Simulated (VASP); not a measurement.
## Ca4Zn7Sb8 (a cell with a defect): single point with PBE

Ca4Zn7Sb8 (a cell with a defect):

```
Zn Ca Sb
1.0
     8.99449    0.00000    0.00000
    -4.49725    7.78946    0.00000
     0.00000    0.00000    7.55853
Zn Ca Sb
7 4 8
Direct
  0.16764 0.33330 0.63892
  0.33802 0.16277 0.36351
  0.33800 0.67419 0.36354
  0.67359 0.34527 0.62228
  0.82661 0.16277 0.36332
  0.67365 0.82745 0.62232
  0.15568 0.82731 0.62234
  0.00182 0.00183 0.99766
  0.00190 0.49903 0.99767
  0.50098 0.99999 0.00808
  0.49899 0.49895 0.99771
  0.16754 0.33324 0.26391
  0.33648 0.16441 0.74055
  0.15611 0.82754 0.26281
  0.33653 0.67106 0.74056
  0.67329 0.34473 0.26281
  0.82991 0.16450 0.74051
  0.67326 0.82750 0.26283
  0.83426 0.66664 0.75260
```

```
Program             : VASP 6.6.1
Task                : single point
Functional          : PBE
Potentials or basis : VASP PAW PBE potentials, release 64 (Zn, Ca_sv, Sb)
Cutoff              : 520 eV
k mesh              : 2 × 2 × 2
Occupations         : gaussian, width 0.1 eV
Spin                : no spin polarisation
```

The pressure is -1.2 GPa and the largest force is 0.020 eV/Å. The band gap on the k mesh is none (metal or under the smearing width).

Forces on the atoms (eV/Å):
```
Zn   0.000  0.000  0.000
Zn   0.000  0.001 -0.001
Zn   0.000  0.000 -0.001
Zn   0.000 -0.001  0.003
Zn   0.001  0.001  0.000
Zn   0.000 -0.001  0.003
Zn   0.001  0.000  0.003
Ca   0.001 -0.003  0.004
Ca  -0.002  0.001  0.004
Ca   0.000  0.000 -0.001
Ca   0.003  0.002  0.004
Sb  -0.002  0.002 -0.012
Sb   0.002 -0.004  0.006
Sb  -0.014 -0.010 -0.007
Sb  -0.004  0.001  0.002
Sb   0.003  0.019 -0.005
Sb  -0.003  0.001  0.004
Sb   0.015 -0.010 -0.006
Sb   0.001  0.001 -0.001
```

Stress tensor (GPa, compression positive):
```
-1.27  0.00  0.00
 0.00 -1.27  0.00
 0.00  0.00 -1.06
```

Levels at points of the mesh, in eV from the Fermi level:
| k point | band 78 | band 79 | band 80 | band 81 | band 82 | band 83 | band 84 | band 85 | band 86 | band 87 |
| --- | --- | --- | --- | --- | --- | --- | --- | --- | --- | --- |
| (0.00, 0.00, 0.00) | -0.67 | -0.39 | -0.39 | 0.56 | 0.67 | 0.71 | 0.71 | 0.95 | 0.95 | 1.43 |
| (0.50, 0.00, 0.00) | -0.87 | -0.84 | -0.28 | -0.18 | -0.11 | 0.03 | 1.44 | 1.72 | 2.44 | 2.51 |
| (0.00, 0.50, 0.00) | -0.87 | -0.85 | -0.28 | -0.18 | -0.11 | 0.03 | 1.44 | 1.72 | 2.44 | 2.51 |
| (0.50, 0.50, 0.00) | -0.87 | -0.84 | -0.28 | -0.18 | -0.11 | 0.03 | 1.44 | 1.72 | 2.44 | 2.51 |
| (0.00, 0.00, 0.50) | -0.48 | -0.36 | -0.09 | -0.09 | 0.11 | 0.11 | 0.74 | 1.52 | 1.52 | 1.57 |
| (0.50, 0.00, 0.50) | -0.97 | -0.87 | -0.75 | -0.45 | -0.29 | -0.05 | 1.53 | 1.60 | 1.67 | 1.96 |
| (0.00, 0.50, 0.50) | -0.97 | -0.87 | -0.75 | -0.45 | -0.29 | -0.05 | 1.53 | 1.60 | 1.67 | 1.96 |
| (0.50, 0.50, 0.50) | -0.97 | -0.87 | -0.75 | -0.45 | -0.29 | -0.05 | 1.53 | 1.60 | 1.67 | 1.96 |

Run time: 23 min on 1 thread of Intel(R) Xeon(R) Platinum 8375C CPU @ 2.90GHz (Ice Lake) (shared host), peak memory 0.74 GiB.

Caveat: the k mesh is coarse (spacing up to 0.42 Å⁻¹), so the values aren't converged. Spin-orbit coupling is left out, which matters for the levels of Sb.
